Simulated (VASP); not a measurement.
# Mo3C2 (P-3m1) in VASP: single point with r2SCAN

Aim: the single point of Mo3C2 with r2SCAN.

All numbers are computed with VASP 6.6.1; they aren't measurements. Logs are shortened: lines on timing, memory, paths and dates and some standing lists are left out, and cuts for length are marked.

## Step 1: The cell of the first run

The structure is trigonal, space group P-3m1 (No. 164). The conventional cell has a = 3.026 Å, b = 3.026 Å, c = 7.313 Å, α = 90.00°, β = 90.00°, γ = 120.00°. Mo (site symmetry 3m) has 3 C at 2.09 Å within 2.8 Å. Mo (site symmetry -3m) has 6 C at 2.19 Å within 2.9 Å. Within 2.8 Å of C (site symmetry 3m) lie 6 Mo at 2.09 to 2.19 Å.

## Step 2: Single point, r2SCAN

Contents of POSCAR:

```
Mo3C2
1.0
    3.0256387741      0.0000002869      0.0000000000
   -1.5128196355      2.6202798976      0.0000000000
    0.0000000000      0.0000000000      7.3132950904
Mo C
3 2
Direct
    0.3333333333      0.6666666667      0.1617588186
    0.6666666667      0.3333333333      0.8382411814
    0.0000000000      0.0000000000      0.5000000000
    0.3333333333      0.6666666667      0.6805074842
    0.6666666667      0.3333333333      0.3194925158
```

Contents of INCAR.step1:

```
  PREC = Accurate
  ENCUT = 1430
  ISMEAR = -1
  SIGMA = 0.05
  LREAL = F
  LASPH = T
  NELM = 120
  NBANDS = 33
  GGA = PE
  ALGO = Normal
  EDIFF = 1E-5
  LWAVE = T
  LCHARG = F
  GGA_COMPAT = F
```

Contents of INCAR.step2:

```
  PREC = Accurate
  ENCUT = 1430
  EDIFF = 1E-6
  ISMEAR = -1
  SIGMA = 0.05
  LREAL = F
  LASPH = T
  NELM = 120
  ALGO = Normal
  ISIF = 2
  LWAVE = F
  LCHARG = F
  METAGGA = R2SCAN
  LMIXTAU = T
  NBANDS = 33
  ISTART = 1
  GGA_COMPAT = F
```

Contents of KPOINTS:

```
Automatic mesh
0
Gamma
  8 8 3
```

Potentials or basis: VASP PAW PBE potentials, release 64 (Mo_sv, C_h).

On the command line:

```console
> cat potpaw_PBE.64/Mo_sv/POTCAR potpaw_PBE.64/C_h/POTCAR > POTCAR
> cp INCAR.step1 INCAR
> mpirun -np 1 vasp_std > vasp.out
> cp INCAR.step2 INCAR
> mpirun -np 1 vasp_std > vasp.out
```

OUTCAR:

```text
PREC = Accurate
   ENCUT = 1430
   EDIFF = 1E-6
   ISMEAR = -1
   LREAL = F
   LASPH = T
   NELM = 120
   ISIF = 2
   METAGGA = R2SCAN
   ISTART = 1

 ion  position               nearest neighbor table
   1  0.333  0.667  0.162-   5 2.09   5 2.09   5 2.09   2 2.94   2 2.94   2 2.94   3 3.03   3 3.03
                             3 3.03
   2  0.667  0.333  0.838-   4 2.09   4 2.09   4 2.09   1 2.94   1 2.94   1 2.94   3 3.03   3 3.03
                             3 3.03
   3  0.000  0.000  0.500-   4 2.19   5 2.19   4 2.19   5 2.19   5 2.19   4 2.19   1 3.03   2 3.03
                             1 3.03   2 3.03   1 3.03   2 3.03
   4  0.333  0.667  0.681-   2 2.09   2 2.09   2 2.09   3 2.19   3 2.19   3 2.19
   5  0.667  0.333  0.319-   1 2.09   1 2.09   1 2.09   3 2.19   3 2.19   3 2.19

  LATTYP: Found a hexagonal cell.
 ALAT       =     3.0256387741
 C/A-ratio  =     2.4171078032

  Lattice vectors:

 A1 = (   3.0256387741,   0.0000002869,   0.0000000000)
 A2 = (  -1.5128196355,   2.6202798976,   0.0000000000)
 A3 = (   0.0000000000,   0.0000000000,   7.3132950904)

Analysis of symmetry for initial positions (statically):
=====================================================================
 Subroutine PRICEL returns:
 Original cell was already a primitive cell.

 Routine SETGRP: Setting up the symmetry group for a
 hexagonal supercell.

 Subroutine GETGRP returns: Found 12 space group operations
 (whereof 12 operations were pure point group operations)
 out of a pool of 24 trial point group operations.

The static configuration has the point symmetry D_3d.

Analysis of symmetry for dynamics (positions and initial velocities):
=====================================================================
 Subroutine PRICEL returns:
 Original cell was already a primitive cell.

 Routine SETGRP: Setting up the symmetry group for a
 hexagonal supercell.

 Subroutine GETGRP returns: Found 12 space group operations
 (whereof 12 operations were pure point group operations)
 out of a pool of 24 trial point group operations.

The dynamic configuration has the point symmetry D_3d.

 Subroutine INISYM returns: Found 12 space group operations
 (whereof 12 operations are pure point group operations),
 and found     1 'primitive' translations

----------------------------------------------------------------------------------------

                                     Primitive cell

  volume of cell :      57.9800

  direct lattice vectors                    reciprocal lattice vectors
     3.025638774  0.000000287  0.000000000     0.330508702  0.190819330  0.000000000
    -1.512819636  2.620279898  0.000000000    -0.000000036  0.381638598  0.000000000
     0.000000000  0.000000000  7.313295090     0.000000000  0.000000000  0.136737269

  length of vectors
     3.025638774  3.025638774  7.313295090     0.381638598  0.381638598  0.136737269

  position of ions in fractional coordinates (direct lattice)
     0.333333333  0.666666667  0.161758819
     0.666666667  0.333333333  0.838241181
     0.000000000  0.000000000  0.500000000
     0.333333333  0.666666667  0.680507484
     0.666666667  0.333333333  0.319492516

  ion indices of the primitive-cell ions
   primitive index   ion index
                 1           1
                 2           2
                 3           3
                 4           4
                 5           5

----------------------------------------------------------------------------------------

 KPOINTS: Automatic mesh

Automatic generation of k-mesh.
 Grid dimensions read from file:
 generate k-points for:    8    8    3

 Generating k-lattice:

  Cartesian coordinates                     Fractional coordinates (reciprocal lattice)
     0.041313588  0.023852416  0.000000000     0.125000000 -0.000000000  0.000000000
    -0.000000005  0.047704825  0.000000000    -0.000000000  0.125000000  0.000000000
     0.000000000  0.000000000  0.045579090     0.000000000  0.000000000  0.333333333

  Length of vectors
     0.047704825  0.047704825  0.045579090

  Shift w.r.t. Gamma in fractional coordinates (k-lattice)
     0.000000000  0.000000000  0.000000000

 Subroutine IBZKPT returns following result:
 ===========================================

 Found     25 irreducible k-points:

 Following reciprocal coordinates:
            Coordinates               Weight
  0.000000  0.000000  0.000000      1.000000
  0.125000  0.000000  0.000000      6.000000
  0.250000  0.000000  0.000000      6.000000
  0.375000 -0.000000  0.000000      6.000000
  0.500000  0.000000  0.000000      3.000000
  0.125000  0.125000  0.000000      6.000000
[... 16 lines left out ...]
 -0.125000  0.500000  0.333333     12.000000
  0.250000  0.250000  0.333333     12.000000
   k-points           NKPTS =     25   k-points in BZ     NKDIM =     25   number of bands    NBANDS=     33
   number of dos      NEDOS =    301   number of ions     NIONS =      5
   total plane-waves  NPLWV = 144000
   dimension x,y,z NGX =    40 NGY =   40 NGZ =   90
   dimension x,y,z NGXF=    80 NGYF=   80 NGZF=  180
   ions per type =               3   2
   NGX,Y,Z   is equivalent  to a cutoff of  21.98, 21.98, 20.46 a.u.
   NGXF,Y,Z  is equivalent  to a cutoff of  43.96, 43.96, 40.92 a.u.
 SYSTEM =  unknown system
   PREC   = accura    normal or accurate (medium, high low for compatibility)
   ISTART =      1    job   : 0-new  1-cont  2-samecut
   ICHARG =      0    charge: 1-file 2-atom 10-const
   ISPIN  =      1    spin polarized calculation?
   LNONCOLLINEAR =      F non collinear calculations
   LSORBIT =      F    spin-orbit coupling
   LASPH  =      T    aspherical Exc in radial PAW
   ENCUT  = 1430.0 eV 105.10 Ry   10.25 a.u.   9.33  9.33 22.55*2*pi/ulx,y,z
   NELM   =    120;   NELMIN=  2; NELMDL=  0     # of ELM steps
   EDIFF  = 0.1E-05   stopping-criterion for ELM
   LREAL  =      F    real-space projection
   EDIFFG = 0.1E-04   stopping-criterion for IOM
   NSW    =      0    number of steps for IOM
   IBRION =     -1    ionic relax: 0-MD 1-quasi-New 2-CG
   NFREE  =      0    steps in history (QN), initial steepest desc. (CG)
   ISIF   =      2    stress and relaxation
   ISYM   =      2    0-nonsym 1-usesym 2-fastsym
   POTIM  = 0.5000    time-step for ionic-motion
   TEBEG  =    0.0;   TEEND  =   0.0 temperature during run
   PSTRESS=    0.0 pullay stress
   NELECT =      50.0000    total number of electrons
   NUPDOWN=      -1.0000    fix difference up-down
   EMIN   =  10.00;   EMAX   =-10.00  energy-range for DOS
   EFERMI =   0.00;   METHOD = LEGACY
   ISMEAR =    -1;   SIGMA  =   0.05  broadening in eV -4-tet -1-fermi 0-gaus
   EFERMI_NEDOS =   21; number of points for ismear=-14 and -15
   IALGO  =     38    algorithm
   IMIX   =      4    mixing-type and parameters
     AMIX     =   0.40;   BMIX     =  1.00
     AMIX_MAG =   1.60;   BMIX_MAG =  1.00
  volume/ion in A,a.u.               =      11.60        78.25
  Fermi-wavevector in a.u.,A,eV,Ry     =   1.558256  2.944677 33.037156  2.428162
  Thomas-Fermi vector in A             =   2.661787
   LORBIT       =      0    0 simple, 1 ext, 2 COOP (PROOUT), +10 PAW based schemes
   METAGGA = R2SCAN    functional components
   LHFCALC =     F    Hartree Fock is set to
   AEXX    =    0.0000 exact exchange contribution
   IVDW    =     0    specifies the selected vdW correction
   LEPSILON=     F    determine dielectric tensor
   LRPA    =     F    only Hartree local field effects (RPA)
 non-spin polarized calculation
  energy-cutoff  :     1430.00
  volume of cell :       57.98
 maximum number of plane-waves:      7197
 NGX is ok and might be reduce to    40
   NGX = 19   NGY = 19   NGZ = 45

 number of electron      50.0000000 magnetization

 Free energy of the ion-electron system (eV)
  ---------------------------------------------------
  ext. energy  EPLUGINS =         0.00000000
  ---------------------------------------------------
  free energy    TOTEN  =       -98.12865591 eV

  energy without entropy =      -98.10416204  energy(sigma->0) =      -98.11640898

 E-fermi :  12.7839     XC(G=0): -14.5396

 val. band max:       12.7828062062   @ k =   0.2500   0.0000   0.0000
 cond. band min:      12.7980097342   @ k =   0.2500   0.0000   0.3333
 fundamental gap:      0.0152035279
 Fermi energy:        12.7839032572

 k-point     1 :       0.0000    0.0000    0.0000
  band No.  band energies     occupation
      1     -51.4560      2.00000
      2     -50.4969      2.00000
      3     -50.4229      2.00000
      4     -25.0314      2.00000
      5     -24.5319      2.00000
      6     -24.5319      2.00000
[... 25 lines left out ...]
     32      15.3339      0.00000
     33      16.4159      0.00000

 k-point     2 :       0.1250    0.0000    0.0000
  band No.  band energies     occupation
      1     -51.4442      2.00000
      2     -50.4831      2.00000
      3     -50.4139      2.00000
      4     -25.0097      2.00000
      5     -24.6397      2.00000
      6     -24.5549      2.00000
[... 25 lines left out ...]
     32      15.6571      0.00000
     33      16.8564      0.00000

 k-point     3 :       0.2500    0.0000    0.0000
  band No.  band energies     occupation
      1     -51.4157      2.00000
      2     -50.4486      2.00000
      3     -50.3929      2.00000
      4     -24.9580      2.00000
      5     -24.8819      2.00000
      6     -24.6101      2.00000
[... 25 lines left out ...]
     32      17.4500      0.00000
     33      17.5552      0.00000

 k-point     4 :       0.3750   -0.0000    0.0000
  band No.  band energies     occupation
      1     -51.3870      2.00000
      2     -50.4114      2.00000
      3     -50.3744      2.00000
      4     -25.1121      2.00000
      5     -24.9076      2.00000
      6     -24.6647      2.00000
[... 673 lines left out ...]
     32      16.8545      0.00000
     33      17.0091      0.00000

 k-point    23 :      -0.1250    0.5000    0.3333
  band No.  band energies     occupation
      1     -51.3750      2.00000
      2     -50.3940      2.00000
      3     -50.3687      2.00000
      4     -25.1549      2.00000
      5     -24.8810      2.00000
      6     -24.7451      2.00000
[... 25 lines left out ...]
     32      16.7451      0.00000
     33      17.3464      0.00000

 k-point    24 :       0.2500    0.2500    0.3333
  band No.  band energies     occupation
      1     -51.3750      2.00000
      2     -50.3941      2.00000
      3     -50.3686      2.00000
      4     -25.0805      2.00000
      5     -24.8768      2.00000
      6     -24.8240      2.00000
[... 25 lines left out ...]
     32      17.2464      0.00000
     33      17.5768      0.00000

 [... further k-points ...]

------------------------ aborting loop because EDIFF is reached ----------------------------------------

  FORCE on cell =-STRESS in cart. coord.  units (eV):
  Direction    XX          YY          ZZ          XY          YZ          ZX
  --------------------------------------------------------------------------------------
  -------------------------------------------------------------------------------------
  Total        0.3884151      0.3884151      0.3161806      0.0000000      0.0000000      0.0000000
  in kB       10.7331893     10.7331893      8.7371122      0.0000000      0.0000000      0.0000000
  external PRESSURE =      10.0678303 kB  Pullay stress =       0.0000000 kB

 VOLUME and BASIS-vectors are now :
 -----------------------------------------------------------------------------
  energy-cutoff  :     1430.00
  volume of cell :       57.98
      direct lattice vectors                 reciprocal lattice vectors
     3.025638774  0.000000287  0.000000000     0.330508702  0.190819330  0.000000000
    -1.512819636  2.620279898  0.000000000    -0.000000036  0.381638598  0.000000000
     0.000000000  0.000000000  7.313295090     0.000000000  0.000000000  0.136737269

 POSITION                                       TOTAL-FORCE (eV/Angst)
 -----------------------------------------------------------------------------------
     -0.00000      1.74685      1.18299         0.000000     -0.000000     -0.025252
      1.51282      0.87343      6.13031        -0.000000      0.000000      0.025252
      0.00000      0.00000      3.65665         0.000000      0.000000      0.000000
     -0.00000      1.74685      4.97675        -0.000000      0.000000      0.001659
      1.51282      0.87343      2.33654         0.000000      0.000000     -0.001659
 -----------------------------------------------------------------------------------
    total drift:                               -0.000000     -0.000000      0.000000

  FREE ENERGIE OF THE ION-ELECTRON SYSTEM (eV)
  ---------------------------------------------------
  free  energy   TOTEN  =       -98.1286559125 eV

  energy  without entropy=      -98.1041620441  energy(sigma->0) =      -98.11640898
```

Run time: 15 min. Hardware: 1 thread of Intel Xeon Platinum 8259CL at 2.50GHz (Skylake/Cascade Lake), shared host; peak memory 0.52 GiB.

Results:

```yaml
Free_energy: -98.1287 eV
Pressure: 1.0 GPa
Largest_force: 0.025 eV/Å
Band_gap_on_the_k_mesh: zero (bands 25 and 26 overlap by 1.69 eV)
```

Forces in eV/Å, atoms in the order of the input:
```
Mo   0.000  0.000 -0.025
Mo   0.000  0.000  0.025
Mo   0.000  0.000  0.000
C    0.000  0.000  0.002
C    0.000  0.000 -0.002
```

Caveat: the PAW data sets were made with another functional, which shifts forces and pressure a little.
